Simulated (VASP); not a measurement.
# CrBrO (Pmmn) in VASP: single point with PBEsol

Aim: the single point of CrBrO with PBEsol.

All numbers are computed with VASP 6.6.1; they aren't measurements. Logs are shortened: lines on timing, memory, paths and dates and some standing lists are left out, and cuts for length are marked.

## Step 1: The cell of the first run

Symmetry: Pmmn, No. 59, orthorhombic system. Conventional cell: a = 3.232 Å, b = 3.863 Å, c = 8.360 Å, α = 90.00°, β = 90.00°, γ = 90.00°. Within 2.6 Å of Cr (site symmetry mm2) lie 4 O at 1.98 to 2.01 Å and 2 Br at 2.44 Å. Within 3.3 Å of Br (site symmetry mm2) lie 2 Cr at 2.44 Å and 1 O at 2.97 Å and 2 Br at 3.23 Å. O (site symmetry mm2) has 4 Cr at 1.98 to 2.01 Å and 4 O at 2.59 Å within 2.6 Å.

## Step 2: Single point, PBEsol, collinear spin, ferromagnetic start

Input file INCAR:

```
SYSTEM = CrBrO
PREC = Accurate ; ENCUT = 520
EDIFF = 1E-6 ; ISMEAR = 0
SIGMA = 0.01 ; LREAL = .False.
LASPH = .True. ; NELM = 150
ALGO = Normal ; ISIF = 2
LWAVE = .False. ; LCHARG = .False.
ISPIN = 2 ; MAGMOM = 2.96 2.96 0.33 0.33 0.12 0.12
LORBIT = 11 ; NUPDOWN = 8.0
LMAXMIX = 4 ; GGA = PS
NBANDS = 38 ; KPAR = 4
```

Input file KPOINTS:

```
regular mesh
0
Gamma
  12 10 4
  0 0 0
```

Input file POSCAR:

```
CrBrO
1.0
    3.2320000000      0.0000000000      0.0000000000
    0.0000000000      3.8630000000      0.0000000000
    0.0000000000      0.0000000000      8.3600000000
Cr Br O
2 2 2
Direct
    0.5000000000      0.5000000000      0.1020000000
    0.0000000000      0.0000000000      0.8980000000
    0.0000000000      0.5000000000      0.3200000000
    0.5000000000      0.0000000000      0.6800000000
    0.0000000000      0.5000000000      0.9650000000
    0.5000000000      0.0000000000      0.0350000000
```

Potentials or basis: VASP PAW PBE potentials, release 64 (Cr_pv, Br, O).

Launch:

```
cat potpaw_PBE.64/Cr_pv/POTCAR potpaw_PBE.64/Br/POTCAR potpaw_PBE.64/O/POTCAR > POTCAR
mpirun -np 4 vasp_std > vasp.out
```

OUTCAR:

```text
SYSTEM = CrBrO
   PREC = Accurate
   ENCUT = 520
   EDIFF = 1E-6
   ISMEAR = 0
   LREAL = .False.
   LASPH = .True.
   NELM = 150
   ISIF = 2
   ISPIN = 2
   LORBIT = 11
   NUPDOWN = 8.0
   GGA = PS

 ion  position               nearest neighbor table
   1  0.500  0.500  0.102-   5 1.98   5 1.98   6 2.01   6 2.01   3 2.44   3 2.44   2 3.04   2 3.04
                             2 3.04   2 3.04
   2  0.000  0.000  0.898-   6 1.98   6 1.98   5 2.01   5 2.01   4 2.44   4 2.44   1 3.04   1 3.04
                             1 3.04   1 3.04
   3  0.000  0.500  0.320-   1 2.44   1 2.44
   4  0.500  0.000  0.680-   2 2.44   2 2.44
   5  0.000  0.500  0.965-   1 1.98   1 1.98   2 2.01   2 2.01
   6  0.500  0.000  0.035-   2 1.98   2 1.98   1 2.01   1 2.01

  LATTYP: Found a simple orthorhombic cell.
 ALAT       =     3.2320000000
 B/A-ratio  =     1.1952351485
 C/A-ratio  =     2.5866336634

  Lattice vectors:

 A1 = (   3.2320000000,   0.0000000000,   0.0000000000)
 A2 = (   0.0000000000,   3.8630000000,   0.0000000000)
 A3 = (   0.0000000000,   0.0000000000,   8.3600000000)

Analysis of symmetry for initial positions (statically):
=====================================================================
 Subroutine PRICEL returns:
 Original cell was already a primitive cell.

 Routine SETGRP: Setting up the symmetry group for a
 simple orthorhombic supercell.

 Subroutine GETGRP returns: Found  8 space group operations
 (whereof  4 operations were pure point group operations)
 out of a pool of  8 trial point group operations.

The static configuration has the point symmetry C_2v.
 The point group associated with its full space group is D_2h.

Analysis of symmetry for dynamics (positions and initial velocities):
=====================================================================
 Subroutine PRICEL returns:
 Original cell was already a primitive cell.

 Routine SETGRP: Setting up the symmetry group for a
 simple orthorhombic supercell.

 Subroutine GETGRP returns: Found  8 space group operations
 (whereof  4 operations were pure point group operations)
 out of a pool of  8 trial point group operations.

The dynamic configuration has the point symmetry C_2v.
 The point group associated with its full space group is D_2h.

Analysis of structural, dynamic, and magnetic symmetry:
=====================================================================
 Subroutine PRICEL returns:
 Original cell was already a primitive cell.

 Routine SETGRP: Setting up the symmetry group for a
 simple orthorhombic supercell.

 Subroutine GETGRP returns: Found  8 space group operations
 (whereof  4 operations were pure point group operations)
 out of a pool of  8 trial point group operations.

The overall configuration has the point symmetry C_2v.
 The point group associated with its full space group is D_2h.

 Subroutine INISYM returns: Found  8 space group operations
 (whereof  4 operations are pure point group operations),
 and found     1 'primitive' translations

----------------------------------------------------------------------------------------

                                     Primitive cell

  volume of cell :     104.3764

  direct lattice vectors                    reciprocal lattice vectors
     3.232000000  0.000000000  0.000000000     0.309405941  0.000000000  0.000000000
     0.000000000  3.863000000  0.000000000     0.000000000  0.258866166  0.000000000
     0.000000000  0.000000000  8.360000000     0.000000000  0.000000000  0.119617225

  length of vectors
     3.232000000  3.863000000  8.360000000     0.309405941  0.258866166  0.119617225

  position of ions in fractional coordinates (direct lattice)
     0.500000000  0.500000000  0.102000000
     0.000000000  0.000000000  0.898000000
     0.000000000  0.500000000  0.320000000
     0.500000000  0.000000000  0.680000000
     0.000000000  0.500000000  0.965000000
     0.500000000  0.000000000  0.035000000

  ion indices of the primitive-cell ions
   primitive index   ion index
                 1           1
                 2           2
                 3           3
                 4           4
[... 35 lines left out ...]
  0.333333  0.000000  0.000000      2.000000
  0.416667  0.000000  0.000000      2.000000
[... 16 lines left out ...]
  0.083333  0.300000  0.000000      4.000000
  0.166667  0.300000  0.000000      4.000000
 [... further k-points ...]
   k-points           NKPTS =    126   k-points in BZ     NKDIM =    126   number of bands    NBANDS=     38
   number of dos      NEDOS =    301   number of ions     NIONS =      6
   total plane-waves  NPLWV =  46080
   dimension x,y,z NGX =    24 NGY =   30 NGZ =   64
   dimension x,y,z NGXF=    48 NGYF=   60 NGZF=  128
   ions per type =               2   2   2
   NGX,Y,Z   is equivalent  to a cutoff of  12.34, 12.91, 12.73 a.u.
   NGXF,Y,Z  is equivalent  to a cutoff of  24.69, 25.82, 25.45 a.u.
 SYSTEM =  CrBrO
   PREC   = accura    normal or accurate (medium, high low for compatibility)
   ISTART =      0    job   : 0-new  1-cont  2-samecut
   ICHARG =      2    charge: 1-file 2-atom 10-const
   ISPIN  =      2    spin polarized calculation?
   LNONCOLLINEAR =      F non collinear calculations
   LSORBIT =      F    spin-orbit coupling
   LASPH  =      T    aspherical Exc in radial PAW
   ENCUT  =  520.0 eV  38.22 Ry    6.18 a.u.   6.01  7.18 15.54*2*pi/ulx,y,z
   NELM   =    150;   NELMIN=  2; NELMDL= -5     # of ELM steps
   EDIFF  = 0.1E-05   stopping-criterion for ELM
   LREAL  =      F    real-space projection
   EDIFFG = 0.1E-04   stopping-criterion for IOM
   NSW    =      0    number of steps for IOM
   IBRION =     -1    ionic relax: 0-MD 1-quasi-New 2-CG
   NFREE  =      0    steps in history (QN), initial steepest desc. (CG)
   ISIF   =      2    stress and relaxation
   ISYM   =      2    0-nonsym 1-usesym 2-fastsym
   POTIM  = 0.5000    time-step for ionic-motion
   TEBEG  =    0.0;   TEEND  =   0.0 temperature during run
   PSTRESS=    0.0 pullay stress
   NELECT =      50.0000    total number of electrons
   NUPDOWN=       8.0000    fix difference up-down
   EMIN   =  10.00;   EMAX   =-10.00  energy-range for DOS
   EFERMI =   0.00;   METHOD = LEGACY
   ISMEAR =     0;   SIGMA  =   0.01  broadening in eV -4-tet -1-fermi 0-gaus
   EFERMI_NEDOS =   21; number of points for ismear=-14 and -15
   IALGO  =     38    algorithm
   IMIX   =      4    mixing-type and parameters
     AMIX     =   0.40;   BMIX     =  1.00
     AMIX_MAG =   1.60;   BMIX_MAG =  1.00
  volume/ion in A,a.u.               =      17.40       117.39
  Fermi-wavevector in a.u.,A,eV,Ry     =   1.280946  2.420636 22.324737  1.640822
  Thomas-Fermi vector in A             =   2.413344
   LORBIT       =     11    0 simple, 1 ext, 2 COOP (PROOUT), +10 PAW based schemes
   GGA     = PS    functional components
   LHFCALC =     F    Hartree Fock is set to
   AEXX    =    0.0000 exact exchange contribution
   IVDW    =     0    specifies the selected vdW correction
   LEPSILON=     F    determine dielectric tensor
   LRPA    =     F    only Hartree local field effects (RPA)
 spin polarized calculation
 Gauss-broadening in eV      SIGMA  =   0.01
  energy-cutoff  :      520.00
  volume of cell :      104.38
 maximum number of plane-waves:      2868
   NGX = 13   NGY = 15   NGZ = 31

 number of electron      49.9999994 magnetization       8.0000481

 Free energy of the ion-electron system (eV)
  ---------------------------------------------------
  ext. energy  EPLUGINS =         0.00000000
  ---------------------------------------------------
  free energy    TOTEN  =       -39.28819703 eV

  energy without entropy =      -39.28755234  energy(sigma->0) =      -39.28787468

 E-fermi :   1.3717     XC(G=0):  -9.9601

 val. band max:        5.7516308173   @ k =   0.3333   0.3000   0.2500
 cond. band min:       1.3717184011   @ k =   0.1667   0.0000   0.5000
 fundamental gap:     -4.3799124163
 Fermi energy:         5.7523270364

 spin component 1

 k-point     1 :       0.0000    0.0000    0.0000
  band No.  band energies     occupation
      1     -39.4632      1.00000
      2     -39.4531      1.00000
      3     -39.4401      1.00000
      4     -39.4111      1.00000
      5     -39.4047      1.00000
      6     -39.3727      1.00000
[... 949 lines left out ...]
     36      11.2127      0.00000
     37      11.3114      0.00000

 [... further k-points ...]

 spin component 2

 k-point     1 :       0.0000    0.0000    0.0000
  band No.  band energies     occupation
      1     -36.2441      1.00000
      2     -36.2131      1.00000
      3     -36.1950      1.00000
      4     -36.1594      1.00000
      5     -36.1342      1.00000
      6     -36.0873      1.00000
[... 949 lines left out ...]
     36      12.0518      0.00000
     37      13.7922      0.00000

 [... further k-points ...]

 [bands above 37 left out]

------------------------ aborting loop because EDIFF is reached ----------------------------------------

  FORCE on cell =-STRESS in cart. coord.  units (eV):
  Direction    XX          YY          ZZ          XY          YZ          ZX
  --------------------------------------------------------------------------------------
  -------------------------------------------------------------------------------------
  Total        5.7433177      0.9630632      8.7044496      0.0000000      0.0000000      0.0000000
  in kB       88.1598994     14.7830151    133.6132605      0.0000000      0.0000000      0.0000000
  external PRESSURE =      78.8520583 kB  Pullay stress =       0.0000000 kB

 VOLUME and BASIS-vectors are now :
 -----------------------------------------------------------------------------
  energy-cutoff  :      520.00
  volume of cell :      104.38
      direct lattice vectors                 reciprocal lattice vectors
     3.232000000  0.000000000  0.000000000     0.309405941  0.000000000  0.000000000
     0.000000000  3.863000000  0.000000000     0.000000000  0.258866166  0.000000000
     0.000000000  0.000000000  8.360000000     0.000000000  0.000000000  0.119617225

 POSITION                                       TOTAL-FORCE (eV/Angst)
 -----------------------------------------------------------------------------------
      1.61600      1.93150      0.85272         0.000000      0.000000     -1.427246
      0.00000      0.00000      7.50728         0.000000      0.000000      1.427246
      0.00000      1.93150      2.67520         0.000000      0.000000      1.960108
      1.61600      0.00000      5.68480         0.000000      0.000000     -1.960108
      0.00000      1.93150      8.06740         0.000000      0.000000     -1.024201
      1.61600      0.00000      0.29260         0.000000      0.000000      1.024201
 -----------------------------------------------------------------------------------
    total drift:                                0.000000      0.000000      0.000000

  FREE ENERGIE OF THE ION-ELECTRON SYSTEM (eV)
  ---------------------------------------------------
  free  energy   TOTEN  =       -39.2881970278 eV

  energy  without entropy=      -39.2875523407  energy(sigma->0) =      -39.28787468

 total charge

# of ion       s       p       d       tot
------------------------------------------
    1        0.273   6.304   4.210  10.787
    2        0.273   6.304   4.210  10.787
    3        1.618   3.172   0.037   4.827
    4        1.618   3.172   0.037   4.827
    5        1.568   3.447   0.000   5.015
    6        1.568   3.447   0.000   5.015
--------------------------------------------------
tot          6.917  25.847   8.495  41.258

 magnetization (x)

# of ion       s       p       d       tot
------------------------------------------
    1        0.029   0.046   3.147   3.222
    2        0.029   0.046   3.147   3.222
    3        0.013   0.298   0.020   0.331
    4        0.013   0.298   0.020   0.331
    5        0.012   0.075   0.000   0.087
    6        0.012   0.075   0.000   0.087
--------------------------------------------------
tot          0.109   0.839   6.335   7.282
```

Wall time 8.6 min (4 MPI ranks of Intel Xeon Platinum 8259CL at 2.50GHz (Skylake/Cascade Lake), shared host); peak memory 0.77 GiB.

Results:

```
Free energy                                           : -39.2882 eV
Pressure                                              : 7.9 GPa
Largest force                                         : 1.960 eV/Å
Net moment                                            : 8.00 μB per cell
Site moments                                          : Cr +3.22; Br +0.33; O +0.09 μB
Valence electrons inside the program's atomic spheres : Cr 10.79; Br 4.83; O 5.01
```

Forces in eV/Å, atoms in the order of the input:
```
Cr   0.000  0.000 -1.427
Cr   0.000  0.000  1.427
Br   0.000  0.000  1.960
Br   0.000  0.000 -1.960
O    0.000  0.000 -1.024
O    0.000  0.000  1.024
```

Caveat: the moment is held away from its start; the stress differs along the axes, from 1 to 13 GPa; the PAW data sets were made with another functional, which shifts forces and pressure a little; this functional lacks dispersion, which binds layers or chains, so the pressure and a relaxed spacing across them are unreliable; the total moment is fixed, so each spin has its own Fermi level and the state may be an excited one; the run started ferromagnetic, and an antiferromagnetic order may lie lower in energy.
